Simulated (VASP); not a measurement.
# ZrPbO3 (P4/mmm) in VASP: notebook

ZrPbO3 is run at these levels: PBEsol; tasks: single point.

Everything below comes from runs of VASP 6.6.1. Logs are shortened: lines on timing, memory, paths and dates and some standing lists are left out, and cuts for length are marked.

## 1. The cell of the first run

Symmetry: P4/mmm, No. 123, tetragonal system. Conventional cell: a = 4.203 Å, b = 4.203 Å, c = 4.266 Å, α = 90.00°, β = 90.00°, γ = 90.00°. Within 2.8 Å of Zr (site symmetry 4/mmm) lie 6 O at 2.10 to 2.13 Å. Pb (site symmetry 4/mmm) has 12 O at 2.97 to 2.99 Å and 8 Zr at 3.66 Å within 3.9 Å. O (site symmetry mmm) has 2 Zr at 2.10 Å within 2.8 Å. Within 2.8 Å of O (site symmetry 4/mmm) lie 2 Zr at 2.13 Å.

## 2. Single point, PBEsol (strain +0.015 along x and y, +0.030 along z)

Input file INCAR:

```
SYSTEM = ZrPbO3
PREC = Accurate
ENCUT = 520
EDIFF = 1E-7
ISMEAR = 0
SIGMA = 0.05
LREAL = .False.
LASPH = .True.
NELM = 60
ALGO = Normal
ISIF = 2
LWAVE = .False.
LCHARG = .False.
GGA = PS
NBANDS = 30
```

Input file KPOINTS:

```
regular mesh
0
Gamma
  8 8 8
  0 0 0
```

Input file POSCAR:

```
ZrPbO3
1.0
    4.2034064384      0.0000000000      0.0000000000
    0.0000000000      4.2034064384      0.0000000000
    0.0000000000      0.0000000000      4.2655257453
Zr Pb O
1 1 3
Direct
    0.0000000000      0.0000000000      0.0000000000
    0.5000000000      0.5000000000      0.5000000000
    0.5000000000      0.0000000000      0.0000000000
    0.0000000000      0.0000000000      0.5000000000
    0.0000000000      0.5000000000      0.0000000000
```

Potentials or basis: VASP PAW PBE potentials, release 64 (Zr_sv, Pb_d, O).

Command:

```bash
$ cat potpaw_PBE.64/Zr_sv/POTCAR potpaw_PBE.64/Pb_d/POTCAR potpaw_PBE.64/O/POTCAR > POTCAR
$ mpirun -np 1 vasp_std > vasp.out
```

OUTCAR:

```text
SYSTEM = ZrPbO3
   PREC = Accurate
   ENCUT = 520
   EDIFF = 1E-7
   ISMEAR = 0
   LREAL = .False.
   LASPH = .True.
   NELM = 60
   ISIF = 2
   GGA = PS

 ion  position               nearest neighbor table
   1  0.000  0.000  0.000-   3 2.10   5 2.10   5 2.10   3 2.10   4 2.13   4 2.13   2 3.66   2 3.66
                             2 3.66   2 3.66   2 3.66   2 3.66   2 3.66   2 3.66
   2  0.500  0.500  0.500-   4 2.97   4 2.97   4 2.97   4 2.97   5 2.99   3 2.99   3 2.99   3 2.99
                             5 2.99   5 2.99   5 2.99   3 2.99   1 3.66   1 3.66   1 3.66   1 3.66
   3  0.500  0.000  0.000-   1 2.10   1 2.10   2 2.99   2 2.99   2 2.99   2 2.99
   4  0.000  0.000  0.500-   1 2.13   1 2.13   2 2.97   2 2.97   2 2.97   2 2.97
   5  0.000  0.500  0.000-   1 2.10   1 2.10   2 2.99   2 2.99   2 2.99   2 2.99

  LATTYP: Found a simple tetragonal cell.
 ALAT       =     4.2034064384
 C/A-ratio  =     1.0147783251

  Lattice vectors:

 A1 = (   4.2034064384,   0.0000000000,   0.0000000000)
 A2 = (   0.0000000000,   4.2034064384,   0.0000000000)
 A3 = (   0.0000000000,   0.0000000000,   4.2655257453)

Analysis of symmetry for initial positions (statically):
=====================================================================
 Subroutine PRICEL returns:
 Original cell was already a primitive cell.

 Routine SETGRP: Setting up the symmetry group for a
 simple tetragonal supercell.

 Subroutine GETGRP returns: Found 16 space group operations
 (whereof 16 operations were pure point group operations)
 out of a pool of 16 trial point group operations.

The static configuration has the point symmetry D_4h.

Analysis of symmetry for dynamics (positions and initial velocities):
=====================================================================
 Subroutine PRICEL returns:
 Original cell was already a primitive cell.

 Routine SETGRP: Setting up the symmetry group for a
 simple tetragonal supercell.

 Subroutine GETGRP returns: Found 16 space group operations
 (whereof 16 operations were pure point group operations)
 out of a pool of 16 trial point group operations.

The dynamic configuration has the point symmetry D_4h.

 Subroutine INISYM returns: Found 16 space group operations
 (whereof 16 operations are pure point group operations),
 and found     1 'primitive' translations

----------------------------------------------------------------------------------------

                                     Primitive cell

  volume of cell :      75.3660

  direct lattice vectors                    reciprocal lattice vectors
     4.203406438  0.000000000  0.000000000     0.237902286  0.000000000  0.000000000
     0.000000000  4.203406438  0.000000000     0.000000000  0.237902286  0.000000000
     0.000000000  0.000000000  4.265525745     0.000000000  0.000000000  0.234437689

  length of vectors
     4.203406438  4.203406438  4.265525745     0.237902286  0.237902286  0.234437689

  position of ions in fractional coordinates (direct lattice)
     0.000000000  0.000000000  0.000000000
     0.500000000  0.500000000  0.500000000
     0.500000000  0.000000000  0.000000000
     0.000000000  0.000000000  0.500000000
     0.000000000  0.500000000  0.000000000

  ion indices of the primitive-cell ions
   primitive index   ion index
                 1           1
                 2           2
                 3           3
                 4           4
                 5           5

----------------------------------------------------------------------------------------

 KPOINTS: regular mesh

Automatic generation of k-mesh.
 Grid dimensions read from file:
 generate k-points for:    8    8    8

 Generating k-lattice:

  Cartesian coordinates                     Fractional coordinates (reciprocal lattice)
     0.029737786  0.000000000  0.000000000     0.125000000  0.000000000  0.000000000
     0.000000000  0.029737786  0.000000000     0.000000000  0.125000000  0.000000000
     0.000000000  0.000000000  0.029304711     0.000000000  0.000000000  0.125000000

  Length of vectors
     0.029737786  0.029737786  0.029304711

  Shift w.r.t. Gamma in fractional coordinates (k-lattice)
     0.000000000  0.000000000  0.000000000

 Subroutine IBZKPT returns following result:
 ===========================================

 Found     75 irreducible k-points:

 Following reciprocal coordinates:
            Coordinates               Weight
  0.000000  0.000000  0.000000      1.000000
  0.125000  0.000000  0.000000      4.000000
  0.250000  0.000000  0.000000      4.000000
  0.375000  0.000000  0.000000      4.000000
  0.500000  0.000000  0.000000      2.000000
  0.125000  0.125000  0.000000      4.000000
[... 16 lines left out ...]
  0.375000  0.125000  0.125000     16.000000
  0.500000  0.125000  0.125000      8.000000
 [... further k-points ...]
   k-points           NKPTS =     75   k-points in BZ     NKDIM =     75   number of bands    NBANDS=     30
   number of dos      NEDOS =    301   number of ions     NIONS =      5
   total plane-waves  NPLWV =  32768
   dimension x,y,z NGX =    32 NGY =   32 NGZ =   32
   dimension x,y,z NGXF=    64 NGYF=   64 NGZF=   64
   ions per type =               1   1   3
   NGX,Y,Z   is equivalent  to a cutoff of  12.66, 12.66, 12.47 a.u.
   NGXF,Y,Z  is equivalent  to a cutoff of  25.31, 25.31, 24.94 a.u.
 SYSTEM =  ZrPbO3
   PREC   = accura    normal or accurate (medium, high low for compatibility)
   ISTART =      0    job   : 0-new  1-cont  2-samecut
   ICHARG =      2    charge: 1-file 2-atom 10-const
   ISPIN  =      1    spin polarized calculation?
   LNONCOLLINEAR =      F non collinear calculations
   LSORBIT =      F    spin-orbit coupling
   LASPH  =      T    aspherical Exc in radial PAW
   ENCUT  =  520.0 eV  38.22 Ry    6.18 a.u.   7.82  7.82  7.93*2*pi/ulx,y,z
   NELM   =     60;   NELMIN=  2; NELMDL= -5     # of ELM steps
   EDIFF  = 0.1E-06   stopping-criterion for ELM
   LREAL  =      F    real-space projection
   EDIFFG = 0.1E-05   stopping-criterion for IOM
   NSW    =      0    number of steps for IOM
   IBRION =     -1    ionic relax: 0-MD 1-quasi-New 2-CG
   NFREE  =      0    steps in history (QN), initial steepest desc. (CG)
   ISIF   =      2    stress and relaxation
   ISYM   =      2    0-nonsym 1-usesym 2-fastsym
   POTIM  = 0.5000    time-step for ionic-motion
   TEBEG  =    0.0;   TEEND  =   0.0 temperature during run
   PSTRESS=    0.0 pullay stress
   NELECT =      44.0000    total number of electrons
   NUPDOWN=      -1.0000    fix difference up-down
   EMIN   =  10.00;   EMAX   =-10.00  energy-range for DOS
   EFERMI =   0.00;   METHOD = LEGACY
   ISMEAR =     0;   SIGMA  =   0.05  broadening in eV -4-tet -1-fermi 0-gaus
   EFERMI_NEDOS =   21; number of points for ismear=-14 and -15
   IALGO  =     38    algorithm
   IMIX   =      4    mixing-type and parameters
     AMIX     =   0.40;   BMIX     =  1.00
     AMIX_MAG =   1.60;   BMIX_MAG =  1.00
  volume/ion in A,a.u.               =      15.07       101.72
  Fermi-wavevector in a.u.,A,eV,Ry     =   1.368256  2.585628 25.471790  1.872124
  Thomas-Fermi vector in A             =   2.494236
   LORBIT       =      0    0 simple, 1 ext, 2 COOP (PROOUT), +10 PAW based schemes
   GGA     = PS    functional components
   LHFCALC =     F    Hartree Fock is set to
   AEXX    =    0.0000 exact exchange contribution
   IVDW    =     0    specifies the selected vdW correction
   LEPSILON=     F    determine dielectric tensor
   LRPA    =     F    only Hartree local field effects (RPA)
 non-spin polarized calculation
 Gauss-broadening in eV      SIGMA  =   0.05
  energy-cutoff  :      520.00
  volume of cell :       75.37
 maximum number of plane-waves:      2046
 NGX is ok and might be reduce to    32
   NGX = 15   NGY = 15   NGZ = 15

 number of electron      43.9999989 magnetization

 Free energy of the ion-electron system (eV)
  ---------------------------------------------------
  ext. energy  EPLUGINS =         0.00000000
  ---------------------------------------------------
  free energy    TOTEN  =       -40.97382329 eV

  energy without entropy =      -40.97382329  energy(sigma->0) =      -40.97382329

 E-fermi :   5.2568     XC(G=0): -10.9738

 val. band max:        4.8712224984   @ k =   0.5000   0.5000   0.0000
 cond. band min:       6.9772508972   @ k =   0.5000   0.0000   0.0000
 fundamental gap:      2.1060283989
 Fermi energy:         5.2567550123

 k-point     1 :       0.0000    0.0000    0.0000
  band No.  band energies     occupation
      1     -42.2568      2.00000
      2     -20.4217      2.00000
      3     -20.4217      2.00000
      4     -20.4054      2.00000
      5     -11.7074      2.00000
      6     -11.3826      2.00000
[... 22 lines left out ...]
     29      11.7843      0.00000
     30      11.9902      0.00000

 k-point     2 :       0.1250    0.0000    0.0000
  band No.  band energies     occupation
      1     -42.2563      2.00000
      2     -20.4579      2.00000
      3     -20.4208      2.00000
      4     -20.4045      2.00000
      5     -11.6413      2.00000
      6     -11.3458      2.00000
[... 22 lines left out ...]
     29      11.8461      0.00000
     30      12.4902      0.00000

 k-point     3 :       0.2500    0.0000    0.0000
  band No.  band energies     occupation
      1     -42.2552      2.00000
      2     -20.5430      2.00000
      3     -20.4188      2.00000
      4     -20.4025      2.00000
      5     -11.5328      2.00000
      6     -11.2781      2.00000
[... 22 lines left out ...]
     29      11.8953      0.00000
     30      13.4632      0.00000

 k-point     4 :       0.3750    0.0000    0.0000
  band No.  band energies     occupation
      1     -42.2541      2.00000
      2     -20.6249      2.00000
      3     -20.4168      2.00000
      4     -20.4005      2.00000
      5     -11.4593      2.00000
      6     -11.1818      2.00000
[... 616 lines left out ...]
     29      12.6299      0.00000
     30      13.7698      0.00000

 k-point    23 :       0.3750    0.1250    0.1250
  band No.  band energies     occupation
      1     -42.2533      2.00000
      2     -20.6228      2.00000
      3     -20.4520      2.00000
      4     -20.4298      2.00000
      5     -11.3622      2.00000
      6     -11.1604      2.00000
[... 22 lines left out ...]
     29      12.6366      0.00000
     30      14.5126      0.00000

 k-point    24 :       0.5000    0.1250    0.1250
  band No.  band energies     occupation
      1     -42.2528      2.00000
      2     -20.6557      2.00000
      3     -20.4511      2.00000
      4     -20.4289      2.00000
      5     -11.3501      2.00000
      6     -11.1316      2.00000
[... 22 lines left out ...]
     29      12.6337      0.00000
     30      14.7480      0.00000

 [... further k-points ...]
[... 5 lines left out ...]
  --------------------------------------------------------------------------------------
  -------------------------------------------------------------------------------------
  Total       -3.6634464     -3.6634464     -4.8592399      0.0000000      0.0000000      0.0000000
  in kB      -77.8798474    -77.8798474   -103.3007765      0.0000000      0.0000000      0.0000000
  external PRESSURE =     -86.3534905 kB  Pullay stress =       0.0000000 kB

 VOLUME and BASIS-vectors are now :
 -----------------------------------------------------------------------------
  energy-cutoff  :      520.00
  volume of cell :       75.37
      direct lattice vectors                 reciprocal lattice vectors
     4.203406438  0.000000000  0.000000000     0.237902286  0.000000000  0.000000000
     0.000000000  4.203406438  0.000000000     0.000000000  0.237902286  0.000000000
     0.000000000  0.000000000  4.265525745     0.000000000  0.000000000  0.234437689

 POSITION                                       TOTAL-FORCE (eV/Angst)
 -----------------------------------------------------------------------------------
      0.00000      0.00000      0.00000         0.000000      0.000000      0.000000
      2.10170      2.10170      2.13276         0.000000      0.000000      0.000000
      2.10170      0.00000      0.00000         0.000000      0.000000      0.000000
      0.00000      0.00000      2.13276         0.000000      0.000000      0.000000
      0.00000      2.10170      0.00000         0.000000      0.000000      0.000000
 -----------------------------------------------------------------------------------
    total drift:                                0.000000      0.000000     -0.000000

  FREE ENERGIE OF THE ION-ELECTRON SYSTEM (eV)
  ---------------------------------------------------
  free  energy   TOTEN  =       -40.9738232929 eV

  energy  without entropy=      -40.9738232929  energy(sigma->0) =      -40.97382329
```

Run time: 2.9 min. Hardware: 1 thread of Intel Xeon 6975P-C (Granite Rapids), shared host; peak memory 0.29 GiB.

Results:

```yaml
Free_energy: -40.9738 eV
Pressure: -8.6 GPa
Band_gap_on_the_k_mesh: 2.11 eV (least direct gap 2.28 eV)
```

Stress tensor (GPa, compression positive):
```
 -7.79   0.00   0.00
  0.00  -7.79   0.00
  0.00   0.00 -10.33
```

Caveat: the cell differs from its parent crystal (strain +0.015 along x and y, +0.030 along z); the cell stands under tension; the PAW data sets were made with another functional, which shifts forces and pressure a little; spin-orbit coupling is left out, which moves the levels of the heavy elements.

(Part 1 of 2 ends here.)
